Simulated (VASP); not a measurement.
# LaBi (Fm-3m) in VASP: further runs

Runs on LaBi. Level: PBEsol. Tasks: single point.

All numbers are computed with VASP 6.6.1; they aren't measurements. Logs are shortened: lines on timing, memory, paths and dates and some standing lists are left out, and cuts for length are marked.

## 1. The cell of the first run

The structure is cubic, space group Fm-3m (No. 225). Conventional cell: a = 6.517 Å, b = 6.517 Å, c = 6.517 Å, α = 90.00°, β = 90.00°, γ = 90.00°. Within 4.3 Å of La (site symmetry m-3m) lie 6 Bi at 3.26 Å. Within 4.3 Å of Bi (site symmetry m-3m) lie 6 La at 3.26 Å.

## 2. Single point, PBEsol

The input, INCAR:

```
SYSTEM = LaBi
PREC     = Accurate       ! precision mode
ENCUT    = 520            ! plane-wave cutoff, eV
EDIFF    = 1E-6           ! SCF threshold, eV
ISMEAR   = -1             ! smearing method
SIGMA    = 0.1            ! smearing width, eV
LREAL    = .False.        ! projectors in reciprocal space
LASPH    = .True.         ! aspherical terms in the spheres
NELM     = 60             ! most SCF steps
ALGO     = Normal         ! electronic algorithm
ISIF     = 2              ! what is computed and relaxed
LWAVE    = .False.        ! write WAVECAR
LCHARG   = .False.        ! write CHGCAR
GGA      = PS             ! functional
NBANDS   = 20             ! bands
```

The input, KPOINTS:

```
Automatic mesh
0
Gamma
  12 12 12
  0 0 0
```

The input, POSCAR:

```
LaBi
1.0
    0.0000000000      3.2586934151      3.2586934151
    3.2586934151      0.0000000000      3.2586934151
    3.2586934151      3.2586934151      0.0000000000
La Bi
1 1
Direct
    0.0000000000      0.0000000000      0.0000000000
    0.5000000000      0.5000000000      0.5000000000
```

Potentials or basis: VASP PAW PBE potentials, release 64 (La, Bi_d).

Started as:

```
$ cat potpaw_PBE.64/La/POTCAR potpaw_PBE.64/Bi_d/POTCAR > POTCAR
$ mpirun -np 1 vasp_std > vasp.out
```

OUTCAR:

```text
SYSTEM = LaBi
   PREC = Accurate
   ENCUT = 520
   EDIFF = 1E-6
   ISMEAR = -1
   LREAL = .False.
   LASPH = .True.
   NELM = 60
   ISIF = 2
   GGA = PS

 ion  position               nearest neighbor table
   1  0.000  0.000  0.000-   2 3.26   2 3.26   2 3.26   2 3.26   2 3.26   2 3.26
   2  0.500  0.500  0.500-   1 3.26   1 3.26   1 3.26   1 3.26   1 3.26   1 3.26

  LATTYP: Found a face centered cubic cell.
 ALAT       =     6.5173868302

  Lattice vectors:

 A1 = (   0.0000000000,   3.2586934151,   3.2586934151)
 A2 = (   3.2586934151,   0.0000000000,   3.2586934151)
 A3 = (   3.2586934151,   3.2586934151,   0.0000000000)

Analysis of symmetry for initial positions (statically):
=====================================================================
 Subroutine PRICEL returns:
 Original cell was already a primitive cell.

 Routine SETGRP: Setting up the symmetry group for a
 face centered cubic supercell.

 Subroutine GETGRP returns: Found 48 space group operations
 (whereof 48 operations were pure point group operations)
 out of a pool of 48 trial point group operations.

The static configuration has the point symmetry O_h .

Analysis of symmetry for dynamics (positions and initial velocities):
=====================================================================
 Subroutine PRICEL returns:
 Original cell was already a primitive cell.

 Routine SETGRP: Setting up the symmetry group for a
 face centered cubic supercell.

 Subroutine GETGRP returns: Found 48 space group operations
 (whereof 48 operations were pure point group operations)
 out of a pool of 48 trial point group operations.

The dynamic configuration has the point symmetry O_h .

 Subroutine INISYM returns: Found 48 space group operations
 (whereof 48 operations are pure point group operations),
 and found     1 'primitive' translations

----------------------------------------------------------------------------------------

                                     Primitive cell

  volume of cell :      69.2087

  direct lattice vectors                    reciprocal lattice vectors
     0.000000000  3.258693415  3.258693415    -0.153435729  0.153435729  0.153435729
     3.258693415  0.000000000  3.258693415     0.153435729 -0.153435729  0.153435729
     3.258693415  3.258693415  0.000000000     0.153435729  0.153435729 -0.153435729

  length of vectors
     4.608488423  4.608488423  4.608488423     0.265758478  0.265758478  0.265758478

  position of ions in fractional coordinates (direct lattice)
     0.000000000  0.000000000  0.000000000
     0.500000000  0.500000000  0.500000000

  ion indices of the primitive-cell ions
   primitive index   ion index
                 1           1
                 2           2

----------------------------------------------------------------------------------------

 KPOINTS: Automatic mesh

Automatic generation of k-mesh.
 Grid dimensions read from file:
 generate k-points for:   12   12   12

 Generating k-lattice:

  Cartesian coordinates                     Fractional coordinates (reciprocal lattice)
    -0.012786311  0.012786311  0.012786311     0.083333333  0.000000000  0.000000000
     0.012786311 -0.012786311  0.012786311     0.000000000  0.083333333  0.000000000
     0.012786311  0.012786311 -0.012786311     0.000000000  0.000000000  0.083333333

  Length of vectors
     0.022146540  0.022146540  0.022146540

  Shift w.r.t. Gamma in fractional coordinates (k-lattice)
     0.000000000  0.000000000  0.000000000

 Subroutine IBZKPT returns following result:
 ===========================================

 Found     72 irreducible k-points:

 Following reciprocal coordinates:
            Coordinates               Weight
  0.000000  0.000000  0.000000      1.000000
  0.083333  0.000000  0.000000      8.000000
  0.166667  0.000000  0.000000      8.000000
  0.250000  0.000000  0.000000      8.000000
  0.333333  0.000000  0.000000      8.000000
  0.416667  0.000000  0.000000      8.000000
[... 16 lines left out ...]
  0.500000  0.166667  0.000000     24.000000
 -0.416667  0.166667  0.000000     24.000000
 [... further k-points ...]
   k-points           NKPTS =     72   k-points in BZ     NKDIM =     72   number of bands    NBANDS=     20
   number of dos      NEDOS =    301   number of ions     NIONS =      2
   total plane-waves  NPLWV =  46656
   dimension x,y,z NGX =    36 NGY =   36 NGZ =   36
   dimension x,y,z NGXF=    72 NGYF=   72 NGZF=   72
   ions per type =               1   1
   NGX,Y,Z   is equivalent  to a cutoff of  12.99, 12.99, 12.99 a.u.
   NGXF,Y,Z  is equivalent  to a cutoff of  25.97, 25.97, 25.97 a.u.
 SYSTEM =  LaBi
   PREC   = accura    normal or accurate (medium, high low for compatibility)
   ISTART =      0    job   : 0-new  1-cont  2-samecut
   ICHARG =      2    charge: 1-file 2-atom 10-const
   ISPIN  =      1    spin polarized calculation?
   LNONCOLLINEAR =      F non collinear calculations
   LSORBIT =      F    spin-orbit coupling
   LASPH  =      T    aspherical Exc in radial PAW
   ENCUT  =  520.0 eV  38.22 Ry    6.18 a.u.   8.57  8.57  8.57*2*pi/ulx,y,z
   NELM   =     60;   NELMIN=  2; NELMDL= -5     # of ELM steps
   EDIFF  = 0.1E-05   stopping-criterion for ELM
   LREAL  =      F    real-space projection
   EDIFFG = 0.1E-04   stopping-criterion for IOM
   NSW    =      0    number of steps for IOM
   IBRION =     -1    ionic relax: 0-MD 1-quasi-New 2-CG
   NFREE  =      0    steps in history (QN), initial steepest desc. (CG)
   ISIF   =      2    stress and relaxation
   ISYM   =      2    0-nonsym 1-usesym 2-fastsym
   POTIM  = 0.5000    time-step for ionic-motion
   TEBEG  =    0.0;   TEEND  =   0.0 temperature during run
   PSTRESS=    0.0 pullay stress
   NELECT =      26.0000    total number of electrons
   NUPDOWN=      -1.0000    fix difference up-down
   EMIN   =  10.00;   EMAX   =-10.00  energy-range for DOS
   EFERMI =   0.00;   METHOD = LEGACY
   ISMEAR =    -1;   SIGMA  =   0.10  broadening in eV -4-tet -1-fermi 0-gaus
   EFERMI_NEDOS =   21; number of points for ismear=-14 and -15
   IALGO  =     38    algorithm
   IMIX   =      4    mixing-type and parameters
     AMIX     =   0.40;   BMIX     =  1.00
     AMIX_MAG =   1.60;   BMIX_MAG =  1.00
  volume/ion in A,a.u.               =      34.60       233.52
  Fermi-wavevector in a.u.,A,eV,Ry     =   1.181261  2.232259 18.985257  1.395377
  Thomas-Fermi vector in A             =   2.317538
   LORBIT       =      0    0 simple, 1 ext, 2 COOP (PROOUT), +10 PAW based schemes
   GGA     = PS    functional components
   LHFCALC =     F    Hartree Fock is set to
   AEXX    =    0.0000 exact exchange contribution
   IVDW    =     0    specifies the selected vdW correction
   LEPSILON=     F    determine dielectric tensor
   LRPA    =     F    only Hartree local field effects (RPA)
 non-spin polarized calculation
  energy-cutoff  :      520.00
  volume of cell :       69.21
 maximum number of plane-waves:      1892
 NGX is ok and might be reduce to    36
   NGX = 17   NGY = 17   NGZ = 17

 number of electron      25.9999994 magnetization

 Free energy of the ion-electron system (eV)
  ---------------------------------------------------
  ext. energy  EPLUGINS =         0.00000000
  ---------------------------------------------------
  free energy    TOTEN  =       -11.78054687 eV

  energy without entropy =      -11.76886504  energy(sigma->0) =      -11.77470596

 E-fermi :   7.0562     XC(G=0):  -9.8210

 val. band max:        7.0342357819   @ k =   0.0833   0.0000   0.0000
 cond. band min:       7.1108243751   @ k =   0.0833   0.0833   0.0000
 fundamental gap:      0.0765885932
 Fermi energy:         7.0561694720

 k-point     1 :       0.0000    0.0000    0.0000
  band No.  band energies     occupation
      1     -25.5964      2.00000
      2     -14.6323      2.00000
      3     -14.6323      2.00000
      4     -14.5761      2.00000
      5     -14.5761      2.00000
      6     -14.5761      2.00000
[... 12 lines left out ...]
     19       9.2377      0.00000
     20       9.3358      0.00000

 k-point     2 :       0.0833    0.0000    0.0000
  band No.  band energies     occupation
      1     -25.5951      2.00000
      2     -14.6338      2.00000
      3     -14.6338      2.00000
      4     -14.5761      2.00000
      5     -14.5757      2.00000
      6     -14.5757      2.00000
[... 12 lines left out ...]
     19       9.1534      0.00000
     20       9.3412      0.00000

 k-point     3 :       0.1667    0.0000    0.0000
  band No.  band energies     occupation
      1     -25.5917      2.00000
      2     -14.6377      2.00000
      3     -14.6377      2.00000
      4     -14.5760      2.00000
      5     -14.5744      2.00000
      6     -14.5744      2.00000
[... 12 lines left out ...]
     19       9.2070      0.00000
     20       9.3394      0.00000

 k-point     4 :       0.2500    0.0000    0.0000
  band No.  band energies     occupation
      1     -25.5869      2.00000
      2     -14.6431      2.00000
      3     -14.6431      2.00000
      4     -14.5760      2.00000
      5     -14.5727      2.00000
      6     -14.5727      2.00000
[... 12 lines left out ...]
     19       9.2365      0.00000
     20       9.3422      0.00000

 k-point     5 :       0.3333    0.0000    0.0000
  band No.  band energies     occupation
      1     -25.5822      2.00000
      2     -14.6486      2.00000
      3     -14.6486      2.00000
      4     -14.5760      2.00000
      5     -14.5708      2.00000
      6     -14.5708      2.00000
[... 12 lines left out ...]
     19       9.2789      0.00000
     20       9.3455      0.00000
[... 353 lines left out ...]
      6     -14.5698      2.00000
[... 12 lines left out ...]
     19       9.2563      0.00000
     20       9.3712      0.00000

 k-point    22 :       0.4167    0.1667    0.0000
  band No.  band energies     occupation
      1     -25.5792      2.00000
      2     -14.6464      2.00000
      3     -14.6414      2.00000
      4     -14.5762      2.00000
      5     -14.5698      2.00000
      6     -14.5682      2.00000
[... 12 lines left out ...]
     19       9.2857      0.00000
     20       9.3525      0.00000

 k-point    23 :       0.5000    0.1667    0.0000
  band No.  band energies     occupation
      1     -25.5768      2.00000
      2     -14.6472      2.00000
      3     -14.6450      2.00000
      4     -14.5751      2.00000
      5     -14.5695      2.00000
      6     -14.5676      2.00000
[... 12 lines left out ...]
     19       9.2996      0.00000
     20       9.3386      0.00000

 k-point    24 :      -0.4167    0.1667    0.0000
  band No.  band energies     occupation
      1     -25.5765      2.00000
      2     -14.6516      2.00000
      3     -14.6427      2.00000
      4     -14.5744      2.00000
      5     -14.5697      2.00000
      6     -14.5679      2.00000
[... 12 lines left out ...]
     19       9.3015      0.00000
     20       9.3291      0.00000

 [... further k-points ...]
[... 5 lines left out ...]
  --------------------------------------------------------------------------------------
  -------------------------------------------------------------------------------------
  Total        0.3785346      0.3785346      0.3785346     -0.0000000     -0.0000000     -0.0000000
  in kB        8.7630581      8.7630581      8.7630581     -0.0000000     -0.0000000     -0.0000000
  external PRESSURE =       8.7630581 kB  Pullay stress =       0.0000000 kB

 VOLUME and BASIS-vectors are now :
 -----------------------------------------------------------------------------
  energy-cutoff  :      520.00
  volume of cell :       69.21
      direct lattice vectors                 reciprocal lattice vectors
     0.000000000  3.258693415  3.258693415    -0.153435729  0.153435729  0.153435729
     3.258693415  0.000000000  3.258693415     0.153435729 -0.153435729  0.153435729
     3.258693415  3.258693415  0.000000000     0.153435729  0.153435729 -0.153435729

 POSITION                                       TOTAL-FORCE (eV/Angst)
 -----------------------------------------------------------------------------------
      0.00000      0.00000      0.00000        -0.000000     -0.000000     -0.000000
      3.25869      3.25869      3.25869         0.000000      0.000000      0.000000
 -----------------------------------------------------------------------------------
    total drift:                                0.000000      0.000000      0.000000

  FREE ENERGIE OF THE ION-ELECTRON SYSTEM (eV)
  ---------------------------------------------------
  free  energy   TOTEN  =       -11.7805468699 eV

  energy  without entropy=      -11.7688650412  energy(sigma->0) =      -11.77470596
```

It took 50 s on 1 thread of Intel Xeon 6975P-C (Granite Rapids), shared host; peak memory 0.28 GiB.

What came out:

```
Free energy            : -11.7805 eV
Pressure               : 0.9 GPa
Band gap on the k mesh : zero (bands 13 and 14 overlap by 0.54 eV)
```

Levels at points of the mesh, in eV from the Fermi level:
```
           k point  band 11  band 12  band 13  band 14  band 15  band 16
(0.00, 0.00, 0.00)     0.25     0.25     0.25     1.17     1.17     1.17
(0.50, 0.00, 0.00)    -3.42    -1.74    -1.74     1.76     2.02     2.02
(0.50, 0.50, 0.00)    -1.65    -0.36    -0.29    -0.29     2.05     2.09
```

Caveat: the PAW data sets were made with another functional, which shifts forces and pressure a little; spin-orbit coupling is left out, which moves the levels of the heavy elements.

(Continued in part 2 of 2.)
